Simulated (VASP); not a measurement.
# ZnAu: pressure against volume, fitted and tested on a withheld row

System: ZnAu, 1 Zn and 1 Au in the cell, space group Pm-3m. From the study “ZnAu: structure and properties in VASP”.

Method: LDA; plane waves and PAW (Zn, Au) (VASP 6.6.1). Settings shared by all rows: PAW datasets (Zn, Au), PAW release LDA 64, 6×6×6 k-mesh, ENCUT 400 eV, ISMEAR 1, SIGMA 0.2 eV. Spin-orbit coupling is left out, and with elements this heavy it would split and shift bands near the Fermi level. The k-sampling is coarse for a metal, so the Fermi level, pressures and the shape of the cell carry errors. With an odd electron count and no spin the cell is a metal by construction. Modes at Γ alone can't show that the crystal is stable at other wave vectors. No search among competing phases was made, and a listed structure need not be the one stable at ambient conditions. All values are for a static lattice at zero temperature.

Each row is one run; the cell is scaled evenly and the fractional positions agree within 0.0002.

Results; the value marked ? is withheld:

```tsv
volume (Å³/atom)	pressure (GPa)
13.978	11.33
14.276	?
14.573	3.25
14.87	-0.05
15.168	-2.96
15.465	-5.50
15.763	-7.72
```

**Question.** What pressure should the row at volume = 14.276 Å³/atom hold? Fit a suitable law to the other rows.

**Law.** The bulk modulus is B = −dP/d ln V, and it changes with volume, so the pressure is fitted as a parabola in u = ln(V/14.87). In symbols, P = c0 + c1 u + c2 u², with pressure in GPa.

**Fit.** Least squares on 6 rows gives c0 = -0.050261, c1 = -156.657 and c2 = 438.002.

```tsv
volume (Å³/atom)	u	computed	fit	computed − fit
13.978	-0.061861	11.33	11.317	0.013
14.573	-0.020175	3.25	3.289	-0.039
14.87	0	-0.05	-0.050	0.000
15.168	0.019842	-2.96	-2.986	0.026
15.465	0.039234	-5.50	-5.522	0.022
15.763	0.05832	-7.72	-7.697	-0.023
```

At V = 14.87, where u = 0, the slope gives B = −dP/d ln V = 157 GPa. The fit crosses zero pressure at u = -3.2e-4, V = 14.87 Å³/atom.

**Prediction.** At volume = 14.276 Å³/atom, u = -0.040766, so the law predicts 7.064 GPa. The computed value is 7.03 GPa, 0.034 below the prediction (0.5 % of it). The row lies between fitted rows, so this is an interpolation. The miss is 1.4 times the rms residual of the fit, 0.024.

Measured cost of this study's runs, whether or not they are used above (VASP, SCF, LDA, ZnAu, 2 atoms, k-mesh 6×6×6, cutoff 400 eV): 6 runs, 1.8 to 2.4 s each, on 2 MPI ranks of Intel Xeon 6975P-C (Granite Rapids), shared host.

[Lines on the potential files, build, host, timing and source positions are cut from VASP's logs without a mark.]

[Logs are printed without paths, hosts, clocks, repeated set-up lines and the standing remarks that a program may print on its own settings, such as how far it seeks lower states.]

[Hosts, paths, dates, database ids (printed as entryN), source tags and the programs' standing remarks are cut or masked in the printed files.]

[A measured line is paired with the nearest computed mode of its activity, which favours agreement.]

[In band tables of VASP the shares of atoms and orbitals are scaled to a sum of 1 inside the atoms' spheres.]
